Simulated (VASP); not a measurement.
# ZrSe2: band edges, masses and strain, part 8 of 11

The runs below take ZrSe2 at its given cell and follow the band edges through several levels. The start is a cell from a database of measured crystal structures.

VASP 6.6.1, plane waves and PAW; the level of theory is named at each step.

So far, least gap on mesh and path (eV): step 3 (bands on a dense mesh, PBE) 0.299; step 5 (bands with spin-orbit coupling, PBE, spin-orbit coupling) 0.161; step 8 (bands on the mesh of the strain series, PBE) 0.296; step 10 (bands of the strained cell, strain hydrostatic -0.5 %, PBE) 0.231; step 14 (bands of the strained cell, strain along x -0.5 %, PBE) 0.271.

The database entry behind the starting cell differs from later determinations by our own check (c about 0.8 % long), so it need not match the best structure at ambient conditions.

## Step 16: Bands of the strained cell, strain along x 0.5 %

Level of this step: PBE; plane waves and PAW (Zr_sv, Se) (VASP).

INCAR

```
SYSTEM = ZrSe2
PREC = Accurate
ENCUT = 400
EDIFF = 1E-06
NELM = 100
ISMEAR = 0
SIGMA = 0.02
LREAL = .FALSE.
ALGO = Normal
GGA = PE
NBANDS = 25
LASPH = .TRUE.
LORBIT = 11
LWAVE = .FALSE.
LCHARG = .FALSE.
KPAR = 4
ISIF = 2
```

POSCAR

```
ZrSe2
1.0
    3.8169900000      0.0000000000      0.0000000000
   -1.9084950000      3.2891640000      0.0000000000
    0.0000000000      0.0000000000      6.1920000000
Zr Se
1 2
Direct
    0.0000000000      0.0000000000      0.0000000000
    0.3337170770      0.6674351540      0.2540628049
    0.6662829230      0.3325648460      0.7459371951
```

KPOINTS

```
Automatic mesh
0
Gamma
8 8 6
0 0 0
```

KPOINTS_OPT

```
Line mode
16
Line-mode
Reciprocal
  0.00000000   0.00000000   0.00000000 GAMMA
  0.66833755  -0.33416877   0.00000000 X

  0.66833755  -0.33416877   0.00000000 X
  0.50000000   0.00000000   0.00000000 S

  0.50000000   0.00000000   0.00000000 S
  0.50000000   0.00000000   0.50000000 R

  0.50000000   0.00000000   0.50000000 R
  0.66833755  -0.33416877   0.50000000 A

  0.66833755  -0.33416877   0.50000000 A
  0.00000000   0.00000000   0.50000000 Z

  0.00000000   0.00000000   0.50000000 Z
  0.00000000   0.00000000   0.00000000 GAMMA

  0.00000000   0.00000000   0.00000000 GAMMA
  0.00000000   0.50000000   0.00000000 Y

  0.00000000   0.50000000   0.00000000 Y
  0.33166245   0.33416877   0.00000000 X1

  0.33166245   0.33416877   0.00000000 X1
  0.33166245   0.33416877   0.50000000 A1

  0.33166245   0.33416877   0.50000000 A1
  0.00000000   0.50000000   0.50000000 T

  0.00000000   0.50000000   0.50000000 T
  0.00000000   0.50000000   0.00000000 Y

  0.00000000   0.00000000   0.50000000 Z
  0.00000000   0.50000000   0.50000000 T
```

PAW data sets: Zr_sv and Se (PBE family, release 64).

Launch:

```bash
mpirun -np 4 vasp_std
```

What it wrote:

```text
[... set-up lines as in an earlier step ...]
 entering main loop
       N       E                     dE             d eps       ncg     rms          rms(c)
DAV:   1     0.131227244856E+03    0.13123E+03   -0.96291E+03  5716   0.712E+02
DAV:   2    -0.136101864877E+02   -0.14484E+03   -0.13983E+03  7028   0.199E+02
DAV:   3    -0.211028610432E+02   -0.74927E+01   -0.74197E+01  8920   0.395E+01
DAV:   4    -0.212369947122E+02   -0.13413E+00   -0.13397E+00  7352   0.466E+00
[...]
DAV:  11    -0.195735839993E+02    0.11361E-04   -0.35918E-05  7056   0.294E-02    0.248E-02
DAV:  12    -0.195736014187E+02   -0.17419E-04   -0.21812E-05  6151   0.224E-02    0.828E-03
DAV:  13    -0.195736023835E+02   -0.96484E-06   -0.13056E-06  6845   0.505E-03
   1 F= -.19573602E+02 E0= -.19573602E+02  d E =-.231197E-16
 Start KPOINTS_OPT (optional k-point list driver)
k-point batch [1-114\192]
       N       E                     dE             ncg
DAV:   1    -0.105698435169E+05   -0.67869E+05     5780
DAV:   2    -0.266394187200E+05   -0.16070E+05     7066
DAV:   3    -0.274549705057E+05   -0.81555E+03     8839
DAV:   4    -0.274725899099E+05   -0.17619E+02     7450
DAV:   5    -0.274728246852E+05   -0.23478E+00     7736
DAV:   6    -0.274728286708E+05   -0.39856E-02     7746
DAV:   7    -0.274728287642E+05   -0.93405E-04     7030
DAV:   8    -0.274728287672E+05   -0.30377E-05     5160
DAV:   9    -0.274728287674E+05   -0.18839E-06     4719
k-point batch [115-192\192]
       N       E                     dE             ncg
DAV:   1     0.910682590177E+03   -0.60122E+05     3964
DAV:   2    -0.992444689908E+04   -0.10835E+05     4846
DAV:   3    -0.104681437731E+05   -0.54370E+03     5988
DAV:   4    -0.104803210696E+05   -0.12177E+02     5116
DAV:   5    -0.104804622546E+05   -0.14118E+00     5319
DAV:   6    -0.104804646936E+05   -0.24389E-02     5192
DAV:   7    -0.104804647476E+05   -0.54045E-04     4559
DAV:   8    -0.104804647497E+05   -0.20833E-05     3416
DAV:   9    -0.104804647499E+05   -0.15544E-06     3062
```

Elapsed: 49 s, on 4 MPI ranks of Intel Xeon 6975P-C (Granite Rapids), shared host; peak memory 1.3 GiB; 2.5 min of CPU time.

From OUTCAR (step 16):

```text
  Total       -0.0932631      0.1048949      0.6517919      0.0000000      0.0054327      0.0000000
  in kB       -1.9221299      2.1618586     13.4332801      0.0000000      0.1119659      0.0000000
  external PRESSURE =       4.5576696 kB  Pullay stress =       0.0000000 kB

 POSITION                                       TOTAL-FORCE (eV/Angst)
 -----------------------------------------------------------------------------------
      0.00000      0.00000      0.00000        -0.000000      0.000000      0.000000
     -0.00000      2.19530      1.57316         0.000000      0.000140     -0.000153
      1.90850      1.09386      4.61884        -0.000000     -0.000140      0.000153
 -----------------------------------------------------------------------------------
    total drift:                                0.000000     -0.000000      0.000000

  FREE ENERGIE OF THE ION-ELECTRON SYSTEM (eV)
  ---------------------------------------------------
  free  energy   TOTEN  =       -19.5736023835 eV

  energy  without entropy=      -19.5736023835  energy(sigma->0) =      -19.57360238

[... 2 parts as in an earlier step ...]

[... 1 further part left out ...]
[key lines of the parts left out:]
E-fermi :   4.4381
```

The run ends at a pressure of 0.46 GPa, with forces up to 2.1e-4 eV/Å.

## Step 17: Strained cell, atoms relaxed

INCAR: that of step 16 with these lines changed.

```diff
@@ -10,3 +10,3 @@
 GGA = PE
-NBANDS = 25
+NBANDS = 18
 LASPH = .TRUE.
@@ -16,2 +16,5 @@
 KPAR = 4
+IBRION = 2
+NSW = 30
 ISIF = 2
+EDIFFG = -0.003
```

POSCAR

```
ZrSe2
1.0
    3.7980000000      0.0000000000      0.0000000000
   -1.8990000000      3.2727181800      0.0000000000
    0.0000000000      0.0000000000      6.1920000000
Zr Se
1 2
Direct
    0.0000000000      0.0000000000      0.0000000000
    0.3333330000      0.6666670000      0.2546983659
    0.6666670000      0.3333330000      0.7453016341
```

KPOINTS is that of step 16.

Launch:

```bash
mpirun -np 4 vasp_std
```

What it wrote:

```text
[... set-up lines as in an earlier step ...]
 entering main loop
       N       E                     dE             d eps       ncg     rms          rms(c)
DAV:   1     0.141585094103E+03    0.14159E+03   -0.10138E+04  4104   0.993E+02
DAV:   2    -0.131642822968E+02   -0.15475E+03   -0.15185E+03  5366   0.252E+02
DAV:   3    -0.210406233920E+02   -0.78763E+01   -0.78412E+01  6734   0.519E+01
DAV:   4    -0.211940906498E+02   -0.15347E+00   -0.15330E+00  5792   0.648E+00
[...]
DAV:  12    -0.195713447802E+02   -0.11024E-04   -0.24760E-05  4546   0.301E-02    0.878E-03
DAV:  13    -0.195713459475E+02   -0.11673E-05   -0.15567E-06  4854   0.710E-03    0.271E-03
DAV:  14    -0.195713460039E+02   -0.56346E-07   -0.53199E-07  2902   0.387E-03
   1 F= -.19571346E+02 E0= -.19571346E+02  d E =-.195713E+02
[... from here on, the cycles between the ionic steps are left out ...]
   2 F= -.19571516E+02 E0= -.19571516E+02  d E =-.170430E-03
   3 F= -.19571579E+02 E0= -.19571579E+02  d E =-.233038E-03
   4 F= -.19571579E+02 E0= -.19571579E+02  d E =-.232977E-03
   5 F= -.19571583E+02 E0= -.19571583E+02  d E =-.378781E-05
   6 F= -.19571585E+02 E0= -.19571585E+02  d E =-.650177E-05
[...]
reached required accuracy - stopping structural energy minimisation
```

Run time: 48 s. Hardware: 4 MPI ranks; peak memory 0.96 GiB; 2.5 min of CPU time.

From OUTCAR (step 17):

```text
  Total        0.2072781      0.4147643      0.6855053      0.0000000      0.0092884      0.0000000
  in kB        4.3148870      8.6341078     14.2700955      0.0000000      0.1933567      0.0000000
  external PRESSURE =       9.0730301 kB  Pullay stress =       0.0000000 kB

 POSITION                                       TOTAL-FORCE (eV/Angst)
 -----------------------------------------------------------------------------------
      0.00000      0.00000      0.00000         0.000000      0.000000      0.000000
     -0.00000      2.18440      1.58144        -0.000000      0.000376      0.000570
      1.89900      1.08832      4.61056         0.000000     -0.000376     -0.000570
 -----------------------------------------------------------------------------------
    total drift:                                0.000000     -0.000000      0.000000

  FREE ENERGIE OF THE ION-ELECTRON SYSTEM (eV)
  ---------------------------------------------------
  free  energy   TOTEN  =       -19.5715854824 eV

  energy  without entropy=      -19.5715854824  energy(sigma->0) =      -19.57158548

[... 2 parts as in an earlier step ...]

[... 2 further parts left out ...]
[key lines of the parts left out:]
E-fermi :   4.4621
```

## Step 18: Bands of the strained cell

INCAR: that of step 17 with these lines changed.

```diff
@@ -10,3 +10,3 @@
 GGA = PE
-NBANDS = 18
+NBANDS = 25
 LASPH = .TRUE.
@@ -16,5 +16,2 @@
 KPAR = 4
-IBRION = 2
-NSW = 30
 ISIF = 2
-EDIFFG = -0.003
```

POSCAR

```
ZrSe2
1.0
    3.7980000000      0.0000000000      0.0000000000
   -1.8990000000      3.2727181800      0.0000000000
    0.0000000000      0.0000000000      6.1920000000
Zr Se
1 2
Direct
    0.0000000000      0.0000000000      0.0000000000
    0.3337280955      0.6674571910      0.2554008112
    0.6662719045      0.3325428090      0.7445991888
```

KPOINTS is that of step 17.

KPOINTS_OPT

```
Line mode
16
Line-mode
Reciprocal
  0.00000000   0.00000000   0.00000000 GAMMA
  0.66834597  -0.33417298   0.00000000 X

  0.66834597  -0.33417298   0.00000000 X
  0.50000000   0.00000000   0.00000000 S

  0.50000000   0.00000000   0.00000000 S
  0.50000000   0.00000000   0.50000000 R

  0.50000000   0.00000000   0.50000000 R
  0.66834597  -0.33417298   0.50000000 A

  0.66834597  -0.33417298   0.50000000 A
  0.00000000   0.00000000   0.50000000 Z

  0.00000000   0.00000000   0.50000000 Z
  0.00000000   0.00000000   0.00000000 GAMMA

  0.00000000   0.00000000   0.00000000 GAMMA
  0.00000000   0.50000000   0.00000000 Y

  0.00000000   0.50000000   0.00000000 Y
  0.33165403   0.33417298   0.00000000 X1

  0.33165403   0.33417298   0.00000000 X1
  0.33165403   0.33417298   0.50000000 A1

  0.33165403   0.33417298   0.50000000 A1
  0.00000000   0.50000000   0.50000000 T

  0.00000000   0.50000000   0.50000000 T
  0.00000000   0.50000000   0.00000000 Y

  0.00000000   0.00000000   0.50000000 Z
  0.00000000   0.50000000   0.50000000 T
```

Launch:

```bash
mpirun -np 4 vasp_std
```

What it wrote:

```text
[... set-up lines as in an earlier step ...]
 entering main loop
       N       E                     dE             d eps       ncg     rms          rms(c)
DAV:   1     0.129377026506E+03    0.12938E+03   -0.97541E+03  5724   0.717E+02
DAV:   2    -0.137513386152E+02   -0.14313E+03   -0.13797E+03  7035   0.197E+02
DAV:   3    -0.210502287364E+02   -0.72989E+01   -0.72262E+01  8808   0.391E+01
DAV:   5    -0.212020078813E+02   -0.20023E-02   -0.20022E-02  7866   0.498E-01    0.129E+01
[...]
DAV:  11    -0.195715665251E+02    0.13074E-04   -0.42542E-05  6973   0.316E-02    0.249E-02
DAV:  12    -0.195715844233E+02   -0.17898E-04   -0.22316E-05  6123   0.229E-02    0.769E-03
DAV:  13    -0.195715852798E+02   -0.85647E-06   -0.11043E-06  6894   0.468E-03
   1 F= -.19571585E+02 E0= -.19571585E+02  d E =-.205601E-21
 Start KPOINTS_OPT (optional k-point list driver)
k-point batch [1-114\192]
       N       E                     dE             ncg
DAV:   1    -0.100526794334E+05   -0.66508E+05     5740
DAV:   2    -0.263696308633E+05   -0.16317E+05     7083
DAV:   3    -0.271970779558E+05   -0.82745E+03     8733
DAV:   4    -0.272144984471E+05   -0.17420E+02     7546
DAV:   5    -0.272146959061E+05   -0.19746E+00     7766
DAV:   6    -0.272146990404E+05   -0.31343E-02     7657
DAV:   7    -0.272146990865E+05   -0.46039E-04     6710
DAV:   8    -0.272146990877E+05   -0.12368E-05     5193
DAV:   9    -0.272146990878E+05   -0.14127E-06     4796
k-point batch [115-192\192]
       N       E                     dE             ncg
DAV:   1     0.156715475425E+04   -0.58704E+05     3924
DAV:   2    -0.939054138990E+04   -0.10958E+05     4800
DAV:   3    -0.994449354193E+04   -0.55395E+03     6217
DAV:   4    -0.995695525336E+04   -0.12462E+02     4916
DAV:   5    -0.995709546868E+04   -0.14022E+00     5367
DAV:   6    -0.995709757715E+04   -0.21085E-02     5078
DAV:   7    -0.995709762071E+04   -0.43558E-04     4692
DAV:   8    -0.995709762228E+04   -0.15672E-05     3340
DAV:   9    -0.995709762240E+04   -0.11945E-06     3006
```

The job ended after 51 s (4 MPI ranks; peak memory 1.3 GiB; 2.6 min of CPU time).

Parts of OUTCAR (step 18):

```text
  Total        0.2110021      0.4124341      0.6859840      0.0000000      0.0057652      0.0000000
  in kB        4.3924099      8.5856002     14.2800615      0.0000000      0.1200137      0.0000000
  external PRESSURE =       9.0860239 kB  Pullay stress =       0.0000000 kB

 POSITION                                       TOTAL-FORCE (eV/Angst)
 -----------------------------------------------------------------------------------
      0.00000      0.00000      0.00000        -0.000000      0.000000      0.000000
     -0.00000      2.18440      1.58144        -0.000000      0.000105      0.000403
      1.89900      1.08832      4.61056         0.000000     -0.000105     -0.000403
 -----------------------------------------------------------------------------------
    total drift:                                0.000000     -0.000000     -0.000000

  FREE ENERGIE OF THE ION-ELECTRON SYSTEM (eV)
  ---------------------------------------------------
  free  energy   TOTEN  =       -19.5715852798 eV

  energy  without entropy=      -19.5715852798  energy(sigma->0) =      -19.57158528

[... 2 parts as in an earlier step ...]

[... 1 further part left out ...]
[key lines of the parts left out:]
E-fermi :   4.4749
```

The run ends at a pressure of 0.91 GPa, with forces up to 4.2e-4 eV/Å.

## Step 19: Strained cell, atoms relaxed

INCAR: that of step 18 with these lines changed.

```diff
@@ -10,3 +10,3 @@
 GGA = PE
-NBANDS = 25
+NBANDS = 18
 LASPH = .TRUE.
@@ -16,2 +16,5 @@
 KPAR = 4
+IBRION = 2
+NSW = 30
 ISIF = 2
+EDIFFG = -0.003
```

POSCAR

```
ZrSe2
1.0
    3.7980000000      0.0000000000      0.0000000000
   -1.8990000000      3.3056098200      0.0000000000
    0.0000000000      0.0000000000      6.1920000000
Zr Se
1 2
Direct
    0.0000000000      0.0000000000      0.0000000000
    0.3333330000      0.6666670000      0.2546983659
    0.6666670000      0.3333330000      0.7453016341
```

KPOINTS is that of step 18.

Launch:

```bash
mpirun -np 4 vasp_std
```

What it wrote:

```text
[... set-up lines as in an earlier step ...]
 entering main loop
       N       E                     dE             d eps       ncg     rms          rms(c)
DAV:   1     0.144182300365E+03    0.14418E+03   -0.10119E+04  4112   0.991E+02
DAV:   2    -0.131480706353E+02   -0.15733E+03   -0.15436E+03  5404   0.254E+02
DAV:   3    -0.210737789171E+02   -0.79257E+01   -0.78922E+01  6834   0.523E+01
DAV:   4    -0.212395472031E+02   -0.16577E+00   -0.16555E+00  5820   0.637E+00
[...]
DAV:  12    -0.195734023600E+02   -0.10460E-04   -0.24422E-05  4534   0.296E-02    0.910E-03
DAV:  13    -0.195734035634E+02   -0.12034E-05   -0.16802E-06  4902   0.739E-03    0.264E-03
DAV:  14    -0.195734036066E+02   -0.43165E-07   -0.47876E-07  2858   0.367E-03
   1 F= -.19573404E+02 E0= -.19573404E+02  d E =-.195734E+02
[...]
2 F= -.19573536E+02 E0= -.19573536E+02  d E =-.132117E-03
[...]
3 F= -.19573591E+02 E0= -.19573591E+02  d E =-.187612E-03
[...]
4 F= -.19573596E+02 E0= -.19573596E+02  d E =-.470701E-05
[...]
5 F= -.19573598E+02 E0= -.19573598E+02  d E =-.724750E-05
[...]
reached required accuracy - stopping structural energy minimisation
```

The job ended after 42 s (4 MPI ranks; peak memory 0.96 GiB; 2.2 min of CPU time).

From OUTCAR (step 19):

```text
  Total        0.1081628     -0.0975842      0.6505541      0.0000000     -0.0085991      0.0000000
  in kB        2.2292099     -2.0111868     13.4077694      0.0000000     -0.1772249      0.0000000
  external PRESSURE =       4.5419308 kB  Pullay stress =       0.0000000 kB

 POSITION                                       TOTAL-FORCE (eV/Angst)
 -----------------------------------------------------------------------------------
      0.00000      0.00000      0.00000         0.000000      0.000000      0.000000
     -0.00000      2.20122      1.57316         0.000000     -0.000298      0.000059
      1.89900      1.10439      4.61884        -0.000000      0.000298     -0.000059
 -----------------------------------------------------------------------------------
    total drift:                               -0.000000     -0.000000     -0.000000

  FREE ENERGIE OF THE ION-ELECTRON SYSTEM (eV)
  ---------------------------------------------------
  free  energy   TOTEN  =       -19.5735984658 eV

  energy  without entropy=      -19.5735984658  energy(sigma->0) =      -19.57359847

[... 2 parts as in an earlier step ...]

[... 2 further parts left out ...]
[key lines of the parts left out:]
E-fermi :   4.4357
```

(Part 8 of 11 ends here.)

[Lines on the potential files, build, host, timing and source positions are cut from VASP's logs without a mark.]

[Logs are printed without paths, hosts, clocks, repeated set-up lines and the standing remarks that a program may print on its own settings, such as how far it seeks lower states.]

[Hosts, paths, dates, database ids (printed as entryN), source tags and the programs' standing remarks are cut or masked in the printed files.]

[In band tables of VASP the shares of atoms and orbitals are scaled to a sum of 1 inside the atoms' spheres.]
